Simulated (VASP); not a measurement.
# LuAs (Fm-3m) in VASP: a series of runs, part 2 of 2

VASP 6.6.1. Earlier steps stand in the parts before.

### 4 Single point, PBEsol

This run uses another cell than the first one, of 22.10 Å³/atom.

Contents of INCAR:

```
SYSTEM = LuAs
PREC     = Accurate       ! precision mode
ENCUT    = 600            ! plane-wave cutoff, eV
EDIFF    = 1E-6           ! SCF threshold, eV
ISMEAR   = 1              ! smearing method
SIGMA    = 0.05           ! smearing width, eV
LREAL    = .False.        ! projectors in reciprocal space
LASPH    = .True.         ! aspherical terms in the spheres
NELM     = 120            ! most SCF steps
ALGO     = Normal         ! electronic algorithm
ISIF     = 2              ! what is computed and relaxed
LWAVE    = .False.        ! write WAVECAR
LCHARG   = .False.        ! write CHGCAR
GGA      = PS             ! functional
NBANDS   = 22             ! bands
GGA_COMPAT= .False.
```

Contents of KPOINTS:

```
regular mesh
0
Gamma
  7 7 7
  0 0 0
```

Contents of POSCAR:

```
LuAs
1.0
    0.0000000000      2.8063914721      2.8063914721
    2.8063914721      0.0000000000      2.8063914721
    2.8063914721      2.8063914721      0.0000000000
Lu As
1 1
Direct
    0.5000000000      0.5000000000      0.5000000000
    0.0000000000      0.0000000000      0.0000000000
```

The run is started by

```sh
cat potpaw_PBE.64/Lu/POTCAR potpaw_PBE.64/As/POTCAR > POTCAR
mpirun -np 1 vasp_std > vasp.out
```

Wall time 24 s (1 thread of Intel Xeon 8481C, shared host); peak memory 0.2 GiB.

The run converged. Its results:

```
Free energy            : -12.9778 eV
Pressure               : 0.5 GPa
Band gap on the k mesh : zero (bands 15 and 16 overlap by 1.31 eV)
```

Levels at points of the mesh, in eV from the Fermi level:
```csv
k point,band 11,band 12,band 13,band 14,band 15,band 16,band 17,band 18,band 19,band 20
"(0.00, 0.00, 0.00)",-4.49,-4.49,0.89,0.89,0.89,1.63,1.63,1.63,2.60,2.60
```

Caveat: the PAW data sets were made with another functional, which shifts forces and pressure a little; spin-orbit coupling is left out, which moves the levels of the heavy elements.

### 5 Single point, PBEsol

This run uses another cell than the first one, of 22.10 Å³/atom.

Contents of INCAR:

```
PREC = Accurate ; ENCUT = 600
EDIFF = 1E-6 ; ISMEAR = 1
SIGMA = 0.05 ; LREAL = False
LASPH = True ; NELM = 120
ALGO = Normal ; ISIF = 2
LWAVE = False ; LCHARG = False
GGA = PS ; NBANDS = 22
GGA_COMPAT = False
```

Contents of KPOINTS:

```
regular mesh
0
Gamma
  7 7 7
```

POSCAR is that of step 4.

Potentials or basis: VASP PAW PBE potentials, release 64 (Lu, As).

The run is started by

```sh
cat potpaw_PBE.64/Lu/POTCAR potpaw_PBE.64/As/POTCAR > POTCAR
mpirun -np 1 vasp_std > vasp.out
```

OUTCAR:

```text
PREC = Accurate
   ENCUT = 600
   EDIFF = 1E-6
   ISMEAR = 1
   LREAL = False
   LASPH = True
   NELM = 120
   ISIF = 2
   GGA = PS

 ion  position               nearest neighbor table
   1  0.500  0.500  0.500-   2 2.81   2 2.81   2 2.81   2 2.81   2 2.81   2 2.81
   2  0.000  0.000  0.000-   1 2.81   1 2.81   1 2.81   1 2.81   1 2.81   1 2.81

  LATTYP: Found a face centered cubic cell.
 ALAT       =     5.6127829442

  Lattice vectors:

 A1 = (   0.0000000000,   2.8063914721,   2.8063914721)
 A2 = (   2.8063914721,   0.0000000000,   2.8063914721)
 A3 = (   2.8063914721,   2.8063914721,   0.0000000000)

Analysis of symmetry for initial positions (statically):
=====================================================================
 Subroutine PRICEL returns:
 Original cell was already a primitive cell.

 Routine SETGRP: Setting up the symmetry group for a
 face centered cubic supercell.

 Subroutine GETGRP returns: Found 48 space group operations
 (whereof 48 operations were pure point group operations)
 out of a pool of 48 trial point group operations.

The static configuration has the point symmetry O_h .

Analysis of symmetry for dynamics (positions and initial velocities):
=====================================================================
 Subroutine PRICEL returns:
 Original cell was already a primitive cell.

 Routine SETGRP: Setting up the symmetry group for a
 face centered cubic supercell.

 Subroutine GETGRP returns: Found 48 space group operations
 (whereof 48 operations were pure point group operations)
 out of a pool of 48 trial point group operations.

The dynamic configuration has the point symmetry O_h .

 Subroutine INISYM returns: Found 48 space group operations
 (whereof 48 operations are pure point group operations),
 and found     1 'primitive' translations

----------------------------------------------------------------------------------------

                                     Primitive cell

[... 101 lines left out ...]
   EFERMI_NEDOS =   21; number of points for ismear=-14 and -15
   IALGO  =     38    algorithm
   IMIX   =      4    mixing-type and parameters
     AMIX     =   0.40;   BMIX     =  1.00
     AMIX_MAG =   1.60;   BMIX_MAG =  1.00
  volume/ion in A,a.u.               =      22.10       149.16
  Fermi-wavevector in a.u.,A,eV,Ry     =   1.438656  2.718666 28.160406  2.069731
  Thomas-Fermi vector in A             =   2.557599
   LORBIT       =      0    0 simple, 1 ext, 2 COOP (PROOUT), +10 PAW based schemes
   GGA     = PS    functional components
   LHFCALC =     F    Hartree Fock is set to
   AEXX    =    0.0000 exact exchange contribution
   IVDW    =     0    specifies the selected vdW correction
   LEPSILON=     F    determine dielectric tensor
   LRPA    =     F    only Hartree local field effects (RPA)
 non-spin polarized calculation
 Methfessel and Paxton  Order N= 1 SIGMA  =   0.05
  energy-cutoff  :      600.00
  volume of cell :       44.21
 maximum number of plane-waves:      1492
   NGX = 15   NGY = 15   NGZ = 15

 number of electron      29.9999998 magnetization

 Free energy of the ion-electron system (eV)
  ---------------------------------------------------
  ext. energy  EPLUGINS =         0.00000000
  ---------------------------------------------------
  free energy    TOTEN  =       -12.97783451 eV

  energy without entropy =      -12.97747404  energy(sigma->0) =      -12.97771435

 E-fermi :   3.6223     XC(G=0): -11.0766

 val. band max:        3.6067306782   @ k =   0.1429   0.1429   0.0000
 cond. band min:       3.7751930509   @ k =   0.2857   0.2857   0.0000
 fundamental gap:      0.1684623728
 Fermi energy:         3.6223101350

 k-point     1 :       0.0000    0.0000    0.0000
  band No.  band energies     occupation
      1     -52.1613      2.00000
      2     -22.8036      2.00000
      3     -22.8036      2.00000
      4     -22.8036      2.00000
      5      -7.9344      2.00000
      6      -0.9621      2.00000
[... 489 lines left out ...]
     21      12.1404      0.00000
     22      13.8606      0.00000

------------------------ aborting loop because EDIFF is reached ----------------------------------------

  FORCE on cell =-STRESS in cart. coord.  units (eV):
  Direction    XX          YY          ZZ          XY          YZ          ZX
  --------------------------------------------------------------------------------------
  -------------------------------------------------------------------------------------
  Total        0.1455419      0.1455419      0.1455419      0.0000000      0.0000000     -0.0000000
  in kB        5.2750154      5.2750154      5.2750154      0.0000000      0.0000000     -0.0000000
  external PRESSURE =       5.2750154 kB  Pullay stress =       0.0000000 kB

 VOLUME and BASIS-vectors are now :
 -----------------------------------------------------------------------------
  energy-cutoff  :      600.00
  volume of cell :       44.21
      direct lattice vectors                 reciprocal lattice vectors
     0.000000000  2.806391472  2.806391472    -0.178164738  0.178164738  0.178164738
     2.806391472  0.000000000  2.806391472     0.178164738 -0.178164738  0.178164738
     2.806391472  2.806391472  0.000000000     0.178164738  0.178164738 -0.178164738

 POSITION                                       TOTAL-FORCE (eV/Angst)
 -----------------------------------------------------------------------------------
      2.80639      2.80639      2.80639         0.000000     -0.000000     -0.000000
      0.00000      0.00000      0.00000        -0.000000      0.000000      0.000000
 -----------------------------------------------------------------------------------
    total drift:                               -0.000000     -0.000000      0.000000

  FREE ENERGIE OF THE ION-ELECTRON SYSTEM (eV)
  ---------------------------------------------------
  free  energy   TOTEN  =       -12.9778345112 eV

  energy  without entropy=      -12.9774740421  energy(sigma->0) =      -12.97771435
```

OSZICAR:

```text
N       E                     dE             d eps       ncg     rms          rms(c)
DAV:   1     0.148229476775E+03    0.14823E+03   -0.13084E+04  1134   0.466E+03
DAV:   2     0.194902108906E+01   -0.14628E+03   -0.13950E+03   976   0.528E+02
DAV:   3    -0.127428203267E+02   -0.14692E+02   -0.14481E+02  1240   0.932E+01
DAV:   4    -0.133773161161E+02   -0.63450E+00   -0.62930E+00  1252   0.154E+01
DAV:   5    -0.133934967082E+02   -0.16181E-01   -0.16176E-01  1172   0.226E+00    0.606E+00
DAV:   6    -0.130186430947E+02    0.37485E+00   -0.75766E-01  1442   0.302E+01    0.306E+00
DAV:   7    -0.129815337244E+02    0.37109E-01   -0.22630E-01  1208   0.334E+00    0.105E+00
DAV:   8    -0.129777750521E+02    0.37587E-02   -0.24403E-02  1436   0.202E+00    0.163E-01
DAV:   9    -0.129777570664E+02    0.17986E-04   -0.13678E-03  1342   0.493E-01    0.789E-02
DAV:  10    -0.129778412006E+02   -0.84134E-04   -0.24993E-04  1240   0.143E-01    0.283E-02
DAV:  11    -0.129778349006E+02    0.63000E-05   -0.42539E-05  1274   0.712E-02    0.472E-03
DAV:  12    -0.129778345112E+02    0.38937E-06   -0.27094E-06  1114   0.182E-02
   1 F= -.12977835E+02 E0= -.12977714E+02  d E =-.360469E-03
```

Run time: 21 s. Hardware: 1 thread of Intel Xeon 8481C, shared host; peak memory 0.2 GiB.

Results:

| Quantity | Value |
| --- | --- |
| Free energy | -12.9778 eV |
| Pressure | 0.5 GPa |
| Band gap on the k mesh | zero (bands 15 and 16 overlap by 1.31 eV) |

Levels at points of the mesh, in eV from the Fermi level:
| k point | band 12 | band 13 | band 14 | band 15 | band 16 | band 17 | band 18 | band 19 |
| --- | --- | --- | --- | --- | --- | --- | --- | --- |
| (0.00, 0.00, 0.00) | -4.49 | 0.89 | 0.89 | 0.89 | 1.63 | 1.63 | 1.63 | 2.60 |

Caveat: the PAW data sets were made with another functional, which shifts forces and pressure a little; spin-orbit coupling is left out, which moves the levels of the heavy elements.

### 6 The runs side by side

| cell | gap on the mesh (eV) | pressure (GPa) |
| --- | --- | --- |
| a = 3.949 Å, angles 60.0°, 2 atoms | none | 1.9 |
| a = 3.989 Å, angles 60.0°, 2 atoms | none | -0.7 |
| a = 3.969 Å, angles 60.0°, 2 atoms | none | 0.5 |

Alike in all rows: task single point; level PBEsol; potentials or basis VASP PAW PBE potentials, release 64 (Lu, As); no spin polarisation; k mesh 7 × 7 × 7; cutoff (eV) 600; smearing methfessel-paxton 0.05 eV.

Caveats: the PAW data sets were made with another functional, which shifts forces and pressure a little; spin-orbit coupling is left out, which moves the levels of the heavy elements.

Total energies depend on the potentials used, so only differences within one code and one set of settings carry meaning.

The gap in the log of VASP goes by the Fermi energy; the results here count the filled bands.